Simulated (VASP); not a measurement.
# Dielectric function of SrO

Wanted: where SrO absorbs light, and how strongly it screens. The cell is of the rock-salt type, one of the forms listed for this formula. The start is a cell from a database of measured crystal structures.

Calculated with VASP 6.6.1; PBE; plane waves and PAW (Sr_sv, O), in the first sound run; inputs show where later runs differ.

The database entry behind the starting cell differs from later determinations by our own check (about 0.5 % short), so it need not match the best structure at ambient conditions.

## Step 1: Set-up

It takes space group Fm-3m (No. 225, cubic). The conventional cell has a = 5.133 Å, b = 5.133 Å, c = 5.133 Å, α = 90.00°, β = 90.00°, γ = 90.00°. Nearest to Sr lie 6 O at 2.57 Å. Nearest to O lie 6 Sr at 2.57 Å. Farther neighbours and most contacts between anions are not listed.

As a file:

```xyz
2
Lattice="0.0000 2.5663 2.5663 2.5663 0.0000 2.5663 2.5663 2.5663 0.0000" Properties=species:S:1:pos:R:3 pbc="T T T"
Sr    2.5663    2.5663    2.5663
O     0.0000    0.0000    0.0000
```

## Step 2: Ground state

The ground state comes first.

File INCAR:

```
SYSTEM = SrO
PREC = Accurate
ENCUT = 520
EDIFF = 1E-07
NELM = 100
ISMEAR = 0
SIGMA = 0.05
LREAL = .FALSE.
ALGO = Normal
GGA = PE
NBANDS = 14
LORBIT = 11
LWAVE = .FALSE.
LCHARG = .FALSE.
KPAR = 4
```

File POSCAR:

```
SrO
1.0
    0.0000000000      2.5663000000      2.5663000000
    2.5663000000      0.0000000000      2.5663000000
    2.5663000000      2.5663000000      0.0000000000
Sr O
1 1
Direct
    0.5000000000      0.5000000000      0.5000000000
    0.0000000000      0.0000000000      0.0000000000
```

File KPOINTS:

```
Automatic mesh
0
Gamma
8 8 8
0 0 0
```

Potentials, in the order of the species: Sr_sv and O (PBE family, release 64).

Launch:

```sh
$ mpirun -np 4 vasp_std
```

What it wrote:

```text
[banner, memory and clock lines left out]
running    4 mpi-ranks, on    1 nodes
 distrk:  each k-point on    1 cores,    4 groups
 distr:  one band on    1 cores,    1 groups

 POSCAR found type information on POSCAR SrO
 POSCAR found :  2 types and       2 ions
 LDA part: xc-table for (Slater+PW92), standard interpolation
 POSCAR, INCAR and KPOINTS ok, starting setup
 FFT: planning ... GRIDC
 FFT: planning ... GRID_SOFT
 FFT: planning ... GRID
 WAVECAR not read
 entering main loop
       N       E                     dE             d eps       ncg     rms          rms(c)
DAV:   1     0.613163216771E+02    0.61316E+02   -0.78488E+03   812   0.107E+03
DAV:   2    -0.109658186702E+02   -0.72282E+02   -0.66319E+02  1188   0.219E+02
DAV:   3    -0.141664834461E+02   -0.32007E+01   -0.31843E+01  1074   0.396E+01
DAV:   4    -0.142404997689E+02   -0.74016E-01   -0.73998E-01  1060   0.388E+00
DAV:   5    -0.142412628665E+02   -0.76310E-03   -0.76310E-03   998   0.352E-01    0.166E+01
DAV:   6    -0.121742848011E+02    0.20670E+01   -0.72321E+00   842   0.209E+01    0.198E+01
DAV:   7    -0.120453091538E+02    0.12898E+00   -0.35561E-01   968   0.526E+00    0.114E+01
DAV:   8    -0.120345354588E+02    0.10774E-01   -0.12001E-01   956   0.360E+00    0.646E-01
DAV:   9    -0.120363740415E+02   -0.18386E-02   -0.63480E-03  1182   0.535E-01    0.238E-01
DAV:  10    -0.120368245849E+02   -0.45054E-03   -0.44911E-04   860   0.215E-01    0.113E-01
DAV:  11    -0.120369818585E+02   -0.15727E-03   -0.16437E-04   872   0.990E-02    0.379E-02
DAV:  12    -0.120369976366E+02   -0.15778E-04   -0.29963E-05   878   0.426E-02    0.410E-02
DAV:  13    -0.120369983502E+02   -0.71351E-06   -0.24912E-06   890   0.138E-02    0.266E-03
DAV:  14    -0.120369981612E+02    0.18897E-06   -0.14742E-07   976   0.301E-03    0.200E-03
DAV:  15    -0.120369981249E+02    0.36248E-07   -0.18774E-08   502   0.109E-03
   1 F= -.12036998E+02 E0= -.12036998E+02  d E =-.645303E-24
```

Run time: 6.6 s. Hardware: 4 MPI ranks of Intel Xeon Platinum 8488C (Sapphire Rapids), shared host; peak memory 0.61 GiB; 23 s of CPU time.

The logs omit lines about the potential files and the build; timing stands in the text.

From OUTCAR (step 2):

```text
ion  position               nearest neighbor table
   1  0.500  0.500  0.500-   2 2.57   2 2.57   2 2.57   2 2.57   2 2.57   2 2.57
   2  0.000  0.000  0.000-   1 2.57   1 2.57   1 2.57   1 2.57   1 2.57   1 2.57

  LATTYP: Found a face centered cubic cell.
 ALAT       =     5.1326000000

 Subroutine GETGRP returns: Found 48 space group operations
 (whereof 48 operations were pure point group operations)

The static configuration has the point symmetry O_h .

 Found     29 irreducible k-points:

   k-points           NKPTS =     29   k-points in BZ     NKDIM =     29   number of bands    NBANDS=     14

   dimension x,y,z NGX =    28 NGY =   28 NGZ =   28
   dimension x,y,z NGXF=    56 NGYF=   56 NGZF=   56

   ENCUT  =  520.0 eV  38.22 Ry    6.18 a.u.   6.75  6.75  6.75*2*pi/ulx,y,z

   NELECT =      16.0000    total number of electrons

 k-points in reciprocal lattice and weights: Automatic mesh
   0.00000000  0.00000000  0.00000000       0.002
   0.12500000  0.00000000  0.00000000       0.016
   0.25000000  0.00000000  0.00000000       0.016
   0.37500000  0.00000000  0.00000000       0.016
   0.50000000  0.00000000  0.00000000       0.008
   0.12500000  0.12500000  0.00000000       0.012
   0.25000000  0.12500000  0.00000000       0.047
   0.37500000  0.12500000  0.00000000       0.047
   0.50000000  0.12500000  0.00000000       0.047
[...]
-0.37500000  0.50000000  0.12500000       0.023
  -0.25000000  0.50000000  0.25000000       0.012

 average (electrostatic) potential at core
       1 -36.4297       2 -70.7012

 E-fermi :   2.0323

 k-point     1 :       0.0000    0.0000    0.0000
  band No.  band energies     occupation
    ...
      4     -12.3125      2.00000
      5     -12.3125      2.00000
      6       1.6895      2.00000
      7       1.6895      2.00000
      8       1.6895      2.00000
      9       5.7121      0.00000
     10       7.9120      0.00000
     11       7.9120      0.00000
     12       7.9120      0.00000
     13      10.0921      0.00000
    ...

 k-point     2 :       0.1250    0.0000    0.0000
  band No.  band energies     occupation
    ...
      4     -12.3248      2.00000
      5     -11.9948      2.00000
      6       1.2361      2.00000
      7       1.4903      2.00000
      8       1.4903      2.00000
      9       6.4110      0.00000
     10       7.7635      0.00000
     11       8.2195      0.00000
     12       8.2195      0.00000
     13      10.5032      0.00000
    ...

 k-point     3 :       0.2500    0.0000    0.0000
  band No.  band energies     occupation
    ...
      4     -12.3543      2.00000
      5     -11.5396      2.00000
      6       0.4074      2.00000
      7       1.0608      2.00000
      8       1.0608      2.00000
      9       7.6954      0.00000
     10       7.9599      0.00000
     11       9.0542      0.00000
     12       9.0542      0.00000
     13      11.5301      0.00000
    ...

  Total        0.8274715      0.8274715      0.8274715      0.0000000      0.0000000     -0.0000000
  in kB       39.2203404     39.2203404     39.2203404      0.0000000      0.0000000     -0.0000000
  external PRESSURE =      39.2203404 kB  Pullay stress =       0.0000000 kB

  energy-cutoff  :      520.00
  volume of cell :       33.80
      direct lattice vectors                 reciprocal lattice vectors
     0.000000000  2.566300000  2.566300000    -0.194833028  0.194833028  0.194833028
     2.566300000  0.000000000  2.566300000     0.194833028 -0.194833028  0.194833028
     2.566300000  2.566300000  0.000000000     0.194833028  0.194833028 -0.194833028

 POSITION                                       TOTAL-FORCE (eV/Angst)
 -----------------------------------------------------------------------------------
      2.56630      2.56630      2.56630        -0.000000     -0.000000     -0.000000
      0.00000      0.00000      0.00000         0.000000      0.000000      0.000000
 -----------------------------------------------------------------------------------
    total drift:                                0.000000      0.000000      0.000000

  FREE ENERGIE OF THE ION-ELECTRON SYSTEM (eV)
  ---------------------------------------------------
  free  energy   TOTEN  =       -12.0369981249 eV

  energy  without entropy=      -12.0369981249  energy(sigma->0) =      -12.03699812

 total charge
# of ion       s       p       d       tot
------------------------------------------
    1        2.017   5.816   0.261   8.094
    2        1.552   3.426   0.000   4.978
--------------------------------------------------
tot          3.570   9.242   0.261  13.072

[... 3 further parts left out ...]
```

The gap is read on the k-mesh alone, so it is an upper bound where the band edges lie off the mesh.

Numbers from this step:

```yaml
free_energy_toten: -12.04 eV
fermi_energy: 2.032 eV
pressure: 3.922 GPa
gap_on_the_k_mesh: 3.261 eV
least_direct_gap_on_the_k_mesh: 3.346 eV
```

The cell has a gap of 3.26 eV on this mesh and a pressure of +3.9 GPa, which holds the misfit of the given cell and coordinates with this functional, and any error of cutoff, mesh and data sets. Spin-orbit coupling is left out, which can shift or reorder these edges.

## Step 3: Spectrum

LOPTICS sums the direct transitions; the mesh is finer and NBANDS larger than for the ground state.

INCAR: that of step 2 with these lines changed.

```diff
@@ -10,4 +10,3 @@
 GGA = PE
-NBANDS = 14
-LORBIT = 11
+NBANDS = 24
 LWAVE = .FALSE.
@@ -15 +14,4 @@
 KPAR = 4
+LOPTICS = .TRUE.
+NEDOS = 2000
+CSHIFT = 0.15
```

POSCAR is that of step 2.

File KPOINTS:

```
Automatic mesh
0
Gamma
12 12 12
0 0 0
```

Launch:

```sh
$ mpirun -np 4 vasp_std
```

What it wrote:

```text
[... set-up lines as in an earlier step ...]
 entering main loop
       N       E                     dE             d eps       ncg     rms          rms(c)
DAV:   1     0.644749249335E+02    0.64475E+02   -0.70000E+03  3464   0.630E+02
DAV:   2    -0.112575150052E+02   -0.75732E+02   -0.71883E+02  4384   0.170E+02
DAV:   3    -0.141707258359E+02   -0.29132E+01   -0.28732E+01  5192   0.253E+01
DAV:   4    -0.142405405748E+02   -0.69815E-01   -0.69803E-01  3824   0.284E+00
DAV:   5    -0.142412508692E+02   -0.71029E-03   -0.71029E-03  4328   0.274E-01    0.166E+01
DAV:   6    -0.121837852357E+02    0.20575E+01   -0.26750E+00  3704   0.122E+01    0.202E+01
DAV:   7    -0.120463903179E+02    0.13739E+00   -0.13723E-01  3920   0.294E+00    0.112E+01
DAV:   8    -0.120339080944E+02    0.12482E-01   -0.12547E-01  5064   0.223E+00    0.113E+00
DAV:   9    -0.120363140123E+02   -0.24059E-02   -0.52964E-03  4312   0.316E-01    0.339E-01
DAV:  10    -0.120368708488E+02   -0.55684E-03   -0.54558E-04  4072   0.149E-01    0.670E-02
DAV:  11    -0.120369790941E+02   -0.10825E-03   -0.86141E-05  4200   0.512E-02    0.399E-02
DAV:  12    -0.120369935826E+02   -0.14488E-04   -0.14715E-05  4104   0.233E-02    0.953E-03
DAV:  13    -0.120369938336E+02   -0.25100E-06   -0.49984E-07  3960   0.422E-03    0.510E-03
DAV:  14    -0.120369940283E+02   -0.19469E-06   -0.23322E-07  4128   0.272E-03    0.326E-03
DAV:  15    -0.120369939502E+02    0.78052E-07   -0.80996E-09  2648   0.108E-03
   1 F= -.12036994E+02 E0= -.12036994E+02  d E =-.969993E-11
 optical routines
 imaginary and real dielectric function
 recalculating local potential from charge density
 direction            1
 direction            2
 direction            3
```

It took 18 s on 4 MPI ranks; peak memory 0.96 GiB; 68 s of CPU time.

Parts of OUTCAR (step 3):

```text
The static configuration has the point symmetry O_h .

 Found     72 irreducible k-points:

   k-points           NKPTS =     72   k-points in BZ     NKDIM =     72   number of bands    NBANDS=     24

   NELECT =      16.0000    total number of electrons

 E-fermi :   1.8860

 k-point     2 :       0.0833    0.0000    0.0000
  band No.  band energies     occupation
    ...
      4     -12.3181      2.00000
      5     -12.1466      2.00000
      6       1.4689      2.00000
      7       1.5966      2.00000
      8       1.5966      2.00000
      9       6.0429      0.00000
     10       7.8311      0.00000
     11       8.0504      0.00000
     12       8.0504      0.00000
     13      10.2801      0.00000
    ...

 k-point     3 :       0.1667    0.0000    0.0000
  band No.  band energies     occupation
    ...
      4     -12.3335      2.00000
      5     -11.8350      2.00000
      6       0.9653      2.00000
      7       1.3577      2.00000
      8       1.3577      2.00000
      9       6.8659      0.00000
     10       7.7141      0.00000
     11       8.4492      0.00000
     12       8.4492      0.00000
     13      10.7958      0.00000
    ...

  Total        0.8272490      0.8272490      0.8272490      0.0000000     -0.0000000      0.0000000
  in kB       39.2097930     39.2097930     39.2097930      0.0000000     -0.0000000      0.0000000
  external PRESSURE =      39.2097930 kB  Pullay stress =       0.0000000 kB

 POSITION                                       TOTAL-FORCE (eV/Angst)
 -----------------------------------------------------------------------------------
      2.56630      2.56630      2.56630         0.000000      0.000000      0.000000
      0.00000      0.00000      0.00000        -0.000000     -0.000000     -0.000000
 -----------------------------------------------------------------------------------
    total drift:                                0.000000      0.000000      0.000000

  FREE ENERGIE OF THE ION-ELECTRON SYSTEM (eV)
  ---------------------------------------------------
  free  energy   TOTEN  =       -12.0369939502 eV

  energy  without entropy=      -12.0369939502  energy(sigma->0) =      -12.03699395

 plasma frequency squared (from intraband transitions) (eV^2)
  --------------------------------------------------------------------------------------
       0.000      -0.000       0.000
      -0.000       0.000      -0.000
      -0.000      -0.000       0.000

[... 7 parts as in an earlier step ...]

[... 5 further parts left out ...]
```

These are independent-particle spectra without excitons or local fields, and fine structure depends on the mesh and on CSHIFT.

Numbers from this step:

- Fermi energy: 1.886 eV
- pressure: 3.921 GPa

Absorption under the direct gap is the tail of the CSHIFT broadening, and fine structure depends on the mesh. Table of imaginary dielectric function, xx by photon energy; read off at these points:

```tsv
photon energy (eV)	imaginary dielectric function, xx
0.00	0
0.50	0.00833
1.00	0.0176
1.50	0.0291
2.00	0.0457
2.50	0.0748
3.00	0.154
3.50	0.658
4.00	1.40
4.50	2.23
5.00	2.12
5.50	2.27
6.00	2.83
6.50	2.94
7.00	3.17
7.50	3.72
7.60	3.80
8.00	3.73
8.50	3.13
9.00	3.74
9.31	5.28
9.50	4.78
10.00	3.75
10.50	3.27
11.00	2.49
11.50	1.71
12.00	1.19
12.50	0.809
13.00	0.765
13.50	1.63
14.00	1.27
14.50	1.19
15.00	0.848
15.50	0.584
16.00	0.445
16.50	0.550
17.00	0.833
17.50	1.07
18.00	1.35
18.50	1.68
19.00	1.85
19.50	1.73
20.00	1.66
20.50	1.64
21.00	1.61
21.50	2.24
22.00	2.03
22.50	2.09
23.00	2.70
23.34	3.44
23.50	3.27
24.00	2.55
24.50	2.72
```

Table of real dielectric function, xx by photon energy:

```tsv
photon energy (eV)	real dielectric function, xx
0.0	3.92
0.5	3.94
1.0	3.98
1.5	4.06
2.0	4.18
2.5	4.37
3.0	4.71
3.5	5.21
4.0	4.97
4.5	4.81
5.0	4.85
5.5	4.52
6.0	4.06
6.5	4.11
7.0	3.75
7.5	3.39
8.0	2.74
8.5	2.40
9.0	3.00
9.5	0.957
10.0	0.383
10.5	-0.139
11.0	-0.149
11.5	-0.207
12.0	0.0107
12.5	0.508
13.0	1.17
13.5	1.11
14.0	0.740
14.5	0.692
15.0	0.673
15.5	0.881
16.0	1.35
16.5	1.68
17.0	2.02
17.5	2.00
18.0	1.92
18.5	1.88
19.0	1.72
19.5	1.48
20.0	1.44
20.5	1.50
21.0	1.46
21.5	1.55
22.0	1.42
22.5	1.42
23.0	1.51
23.5	0.323
24.0	-0.272
24.5	-0.278
```

(Continued in part 2 of 3.)

[Lines on the potential files, build, host, timing and source positions are cut from VASP's logs without a mark.]

[Logs are printed without paths, hosts, clocks, repeated set-up lines and the standing remarks that a program may print on its own settings, such as how far it seeks lower states.]

[Hosts, paths, dates, database ids (printed as entryN), source tags and the programs' standing remarks are cut or masked in the printed files.]
